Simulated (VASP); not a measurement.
# O (R-3m) in VASP: single point with PBE

Aim: the single point of O with PBE.

Everything below comes from runs of VASP 6.6.1. Logs are shortened: lines on timing, memory, paths and dates and some standing lists are left out, and cuts for length are marked.

**1. The cell of the first run**

It takes space group R-3m (No. 166, trigonal). The conventional cell has a = 2.847 Å, b = 2.847 Å, c = 10.225 Å, α = 90.00°, β = 90.00°, γ = 120.00°. O (site symmetry 3m) has 1 O at 0.90 Å within 1.2 Å.

**2. Single point, PBE (shortest bond scaled by 0.76)**

INCAR reads:

```
SYSTEM = O
PREC = Accurate
ENCUT = 520
EDIFF = 1E-6
ISMEAR = -1
SIGMA = 0.03
LREAL = .False.
LASPH = .True.
NELM = 100
ALGO = Normal
ISIF = 2
LWAVE = .False.
LCHARG = .False.
GGA = PE
NBANDS = 13
```

KPOINTS reads:

```
regular mesh
0
Gamma
  10 10 10
  0 0 0
```

POSCAR reads:

```
O
1.0
    1.4233500000      0.8217715057      3.4083000000
   -1.4233500000      0.8217715057      3.4083000000
    0.0000000000     -1.6435430113      3.4083000000
O
2
Direct
    0.0438520000      0.0438520000      0.0438520000
    0.9561480000      0.9561480000      0.9561480000
```

Potentials or basis: VASP PAW PBE potentials, release 64 (O).

Launch:

```sh
> cat potpaw_PBE.64/O/POTCAR > POTCAR
> mpirun -np 1 vasp_std > vasp.out
```

OUTCAR:

```text
SYSTEM = O
   PREC = Accurate
   ENCUT = 520
   EDIFF = 1E-6
   ISMEAR = -1
   LREAL = .False.
   LASPH = .True.
   NELM = 100
   ISIF = 2
   GGA = PE

 ion  position               nearest neighbor table
   1  0.044  0.044  0.044-   2 0.90
   2  0.956  0.956  0.956-   1 0.90

 -----------------------------------------------------------------------------
|                                                                             |
|           W    W    AA    RRRRR   N    N  II  N    N   GGGG   !!!           |
|           W    W   A  A   R    R  NN   N  II  NN   N  G    G  !!!           |
|           W    W  A    A  R    R  N N  N  II  N N  N  G       !!!           |
|           W WW W  AAAAAA  RRRRR   N  N N  II  N  N N  G  GGG   !            |
|           WW  WW  A    A  R   R   N   NN  II  N   NN  G    G                |
|           W    W  A    A  R    R  N    N  II  N    N   GGGG   !!!           |
|                                                                             |
|     The distance between some ions is very small. Please check the          |
|     nearest-neighbor list in the OUTCAR file.                               |
|     I HOPE YOU KNOW WHAT YOU ARE DOING!                                     |
|                                                                             |
 -----------------------------------------------------------------------------

  LATTYP: Found a trigonal (rhomboedric) cell.
 ALAT       =     3.7838792951
 COS(alpha) =     0.7170049371

  Lattice vectors:

 A1 = (   1.4233500000,   0.8217715057,   3.4083000000)
 A2 = (  -1.4233500000,   0.8217715057,   3.4083000000)
 A3 = (   0.0000000000,  -1.6435430113,   3.4083000000)

Analysis of symmetry for initial positions (statically):
=====================================================================
 Subroutine PRICEL returns:
 Original cell was already a primitive cell.

 Routine SETGRP: Setting up the symmetry group for a
 trigonal (rhombohedral) supercell.

 Subroutine GETGRP returns: Found 12 space group operations
 (whereof 12 operations were pure point group operations)
 out of a pool of 12 trial point group operations.

The static configuration has the point symmetry D_3d.

Analysis of symmetry for dynamics (positions and initial velocities):
=====================================================================
 Subroutine PRICEL returns:
 Original cell was already a primitive cell.

 Routine SETGRP: Setting up the symmetry group for a
 trigonal (rhombohedral) supercell.

 Subroutine GETGRP returns: Found 12 space group operations
 (whereof 12 operations were pure point group operations)
 out of a pool of 12 trial point group operations.

The dynamic configuration has the point symmetry D_3d.

 Subroutine INISYM returns: Found 12 space group operations
 (whereof 12 operations are pure point group operations),
 and found     1 'primitive' translations

----------------------------------------------------------------------------------------

                                     Primitive cell

  volume of cell :      23.9195

  direct lattice vectors                    reciprocal lattice vectors
     1.423350000  0.821771506  3.408300000     0.351283943  0.202813879  0.097800467
    -1.423350000  0.821771506  3.408300000    -0.351283943  0.202813879  0.097800467
     0.000000000 -1.643543011  3.408300000     0.000000000 -0.405627758  0.097800467

  length of vectors
     3.783879295  3.783879295  3.783879295     0.417251494  0.417251494  0.417251494

  position of ions in fractional coordinates (direct lattice)
     0.043852000  0.043852000  0.043852000
     0.956148000  0.956148000  0.956148000

  ion indices of the primitive-cell ions
   primitive index   ion index
                 1           1
                 2           2

----------------------------------------------------------------------------------------

 KPOINTS: regular mesh

Automatic generation of k-mesh.
 Grid dimensions read from file:
 generate k-points for:   10   10   10

 Generating k-lattice:

  Cartesian coordinates                     Fractional coordinates (reciprocal lattice)
     0.035128394  0.020281388  0.009780047     0.100000000  0.000000000  0.000000000
    -0.035128394  0.020281388  0.009780047     0.000000000  0.100000000  0.000000000
     0.000000000 -0.040562776  0.009780047     0.000000000  0.000000000  0.100000000

  Length of vectors
     0.041725149  0.041725149  0.041725149

  Shift w.r.t. Gamma in fractional coordinates (k-lattice)
     0.000000000  0.000000000  0.000000000

 Subroutine IBZKPT returns following result:
 ===========================================

 Found    116 irreducible k-points:

 Following reciprocal coordinates:
            Coordinates               Weight
  0.000000  0.000000  0.000000      1.000000
  0.100000  0.000000  0.000000      6.000000
  0.200000  0.000000  0.000000      6.000000
  0.300000  0.000000  0.000000      6.000000
  0.400000  0.000000  0.000000      6.000000
  0.500000  0.000000  0.000000      3.000000
[... 16 lines left out ...]
  0.300000  0.300000  0.000000      6.000000
  0.400000  0.300000  0.000000     12.000000
 [... further k-points ...]
   k-points           NKPTS =    116   k-points in BZ     NKDIM =    116   number of bands    NBANDS=     13
   number of dos      NEDOS =    301   number of ions     NIONS =      2
   total plane-waves  NPLWV =  21952
   dimension x,y,z NGX =    28 NGY =   28 NGZ =   28
   dimension x,y,z NGXF=    56 NGYF=   56 NGZF=   56
   ions per type =               2
   NGX,Y,Z   is equivalent  to a cutoff of  12.30, 12.30, 12.30 a.u.
   NGXF,Y,Z  is equivalent  to a cutoff of  24.60, 24.60, 24.60 a.u.
 SYSTEM =  O
   PREC   = accura    normal or accurate (medium, high low for compatibility)
   ISTART =      0    job   : 0-new  1-cont  2-samecut
   ICHARG =      2    charge: 1-file 2-atom 10-const
   ISPIN  =      1    spin polarized calculation?
   LNONCOLLINEAR =      F non collinear calculations
   LSORBIT =      F    spin-orbit coupling
   LASPH  =      T    aspherical Exc in radial PAW
   ENCUT  =  520.0 eV  38.22 Ry    6.18 a.u.   7.04  7.04  7.04*2*pi/ulx,y,z
   NELM   =    100;   NELMIN=  2; NELMDL= -5     # of ELM steps
   EDIFF  = 0.1E-05   stopping-criterion for ELM
   LREAL  =      F    real-space projection
   EDIFFG = 0.1E-04   stopping-criterion for IOM
   NSW    =      0    number of steps for IOM
   IBRION =     -1    ionic relax: 0-MD 1-quasi-New 2-CG
   NFREE  =      0    steps in history (QN), initial steepest desc. (CG)
   ISIF   =      2    stress and relaxation
   ISYM   =      2    0-nonsym 1-usesym 2-fastsym
   POTIM  = 0.5000    time-step for ionic-motion
   TEBEG  =    0.0;   TEEND  =   0.0 temperature during run
   PSTRESS=    0.0 pullay stress
   NELECT =      12.0000    total number of electrons
   NUPDOWN=      -1.0000    fix difference up-down
   EMIN   =  10.00;   EMAX   =-10.00  energy-range for DOS
   EFERMI =   0.00;   METHOD = LEGACY
   ISMEAR =    -1;   SIGMA  =   0.03  broadening in eV -4-tet -1-fermi 0-gaus
   EFERMI_NEDOS =   21; number of points for ismear=-14 and -15
   IALGO  =     38    algorithm
   IMIX   =      4    mixing-type and parameters
     AMIX     =   0.40;   BMIX     =  1.00
     AMIX_MAG =   1.60;   BMIX_MAG =  1.00
  volume/ion in A,a.u.               =      11.96        80.71
  Fermi-wavevector in a.u.,A,eV,Ry     =   1.300822  2.458198 23.022943  1.692139
  Thomas-Fermi vector in A             =   2.431996
   LORBIT       =      0    0 simple, 1 ext, 2 COOP (PROOUT), +10 PAW based schemes
   GGA     = PE    functional components
   LHFCALC =     F    Hartree Fock is set to
   AEXX    =    0.0000 exact exchange contribution
   IVDW    =     0    specifies the selected vdW correction
   LEPSILON=     F    determine dielectric tensor
   LRPA    =     F    only Hartree local field effects (RPA)
 non-spin polarized calculation
  energy-cutoff  :      520.00
  volume of cell :       23.92
 maximum number of plane-waves:       654
   NGX = 15   NGY = 15   NGZ = 15

 number of electron      12.0000007 magnetization

 Free energy of the ion-electron system (eV)
  ---------------------------------------------------
  ext. energy  EPLUGINS =         0.00000000
  ---------------------------------------------------
  free energy    TOTEN  =         0.75224381 eV

  energy without entropy =        0.75585728  energy(sigma->0) =        0.75405054

 E-fermi :   3.4302     XC(G=0):  -8.9125

 val. band max:        3.4202163022   @ k =  -0.1000   0.1000   0.1000
 cond. band min:       3.4389377788   @ k =  -0.4000   0.3000   0.1000
 fundamental gap:      0.0187214766
 Fermi energy:         3.4302219611

 k-point     1 :       0.0000    0.0000    0.0000
  band No.  band energies     occupation
      1     -36.7231      2.00000
      2     -11.6763      2.00000
      3     -11.3267      2.00000
      4     -11.3267      2.00000
      5      -9.6060      2.00000
      6       4.1501      0.00000
      7       4.1501      0.00000
      8       8.5534      0.00000
      9      13.1186      0.00000
     10      17.9117      0.00000
     11      20.7058      0.00000
     12      20.7058      0.00000
     13      25.2350      0.00000

 k-point     2 :       0.1000    0.0000    0.0000
  band No.  band energies     occupation
      1     -36.7092      2.00000
      2     -11.6625      2.00000
      3     -11.5314      2.00000
      4     -11.3544      2.00000
      5      -9.3978      2.00000
      6       3.9654      0.00000
      7       4.0977      0.00000
      8       8.7067      0.00000
      9      13.3149      0.00000
     10      18.0814      0.00000
     11      19.3127      0.00000
[... 339 lines left out ...]
 k-point    24 :       0.4000    0.3000    0.0000
  band No.  band energies     occupation
      1     -36.6057      2.00000
      2     -12.5210      2.00000
      3     -11.6765      2.00000
      4     -11.6434      2.00000
      5      -8.0599      2.00000
      6       2.3093      2.00000
      7       3.9453      0.00000
      8      10.4286      0.00000
      9      13.7787      0.00000
     10      15.2419      0.00000
     11      18.1824      0.00000
     12      21.4927      0.00000
     13      23.9898      0.00000

 [... further k-points ...]

------------------------ aborting loop because EDIFF is reached ----------------------------------------

  FORCE on cell =-STRESS in cart. coord.  units (eV):
  Direction    XX          YY          ZZ          XY          YZ          ZX
  --------------------------------------------------------------------------------------
  -------------------------------------------------------------------------------------
  Total       -1.1879861     -1.1879861     82.8848835      0.0000000      0.0000000     -0.0000000
  in kB      -79.5737980    -79.5737980   5551.8032254      0.0000000      0.0000001     -0.0000000
  external PRESSURE =    1797.5518764 kB  Pullay stress =       0.0000000 kB

 VOLUME and BASIS-vectors are now :
 -----------------------------------------------------------------------------
  energy-cutoff  :      520.00
  volume of cell :       23.92
      direct lattice vectors                 reciprocal lattice vectors
     1.423350000  0.821771506  3.408300000     0.351283943  0.202813879  0.097800467
    -1.423350000  0.821771506  3.408300000    -0.351283943  0.202813879  0.097800467
     0.000000000 -1.643543011  3.408300000     0.000000000 -0.405627758  0.097800467

 POSITION                                       TOTAL-FORCE (eV/Angst)
 -----------------------------------------------------------------------------------
      0.00000      0.00000      0.44838         0.000000      0.000000     92.040977
      0.00000      0.00000      9.77652         0.000000     -0.000000    -92.040977
 -----------------------------------------------------------------------------------
    total drift:                                0.000000     -0.000000      0.000000

  FREE ENERGIE OF THE ION-ELECTRON SYSTEM (eV)
  ---------------------------------------------------
  free  energy   TOTEN  =         0.7522438146 eV

  energy  without entropy=        0.7558572753  energy(sigma->0) =        0.75405054
```

Run time: 66 s. Hardware: 1 thread of AMD EPYC 7R13, shared host; peak memory 0.13 GiB.

Results:

| Property | Result |
| --- | --- |
| Free energy | 0.7522 eV |
| Pressure | 179.8 GPa |
| Largest force | 92.041 eV/Å |
| Band gap on the k mesh | zero (bands 6 and 7 overlap by 1.54 eV) |

Forces in eV/Å, atoms in the order of the input:
```
O     0.000   0.000  92.041
O     0.000   0.000 -92.041
```

Levels at points of the mesh, in eV from the Fermi level:
```tsv
k point	band 4	band 5	band 6	band 7	band 8	band 9
(0.00, 0.00, 0.00)	-14.76	-13.04	0.72	0.72	5.12	9.69
(0.50, 0.00, 0.00)	-14.81	-11.61	-1.02	0.19	7.18	9.01
(0.50, 0.50, 0.00)	-15.08	-11.22	-1.67	0.64	8.34	8.90
(0.50, 0.50, 0.50)	-14.78	-11.74	0.90	0.90	5.47	6.32
```

Caveat: the cell differs from its parent crystal (shortest bond scaled by 0.76); the standard files for N, O and F lose accuracy on very short bonds; spin is off for a triplet molecule; atoms lie so close that the PAW spheres overlap strongly, which falsifies energies and pressures; the stress differs along the axes, from -8 to 555 GPa; this functional lacks dispersion, which holds the molecules together, so the pressure and a relaxed volume are unreliable; forces of over 1 eV/Å act on the atoms, so gaps and moduli don't describe the material at rest.
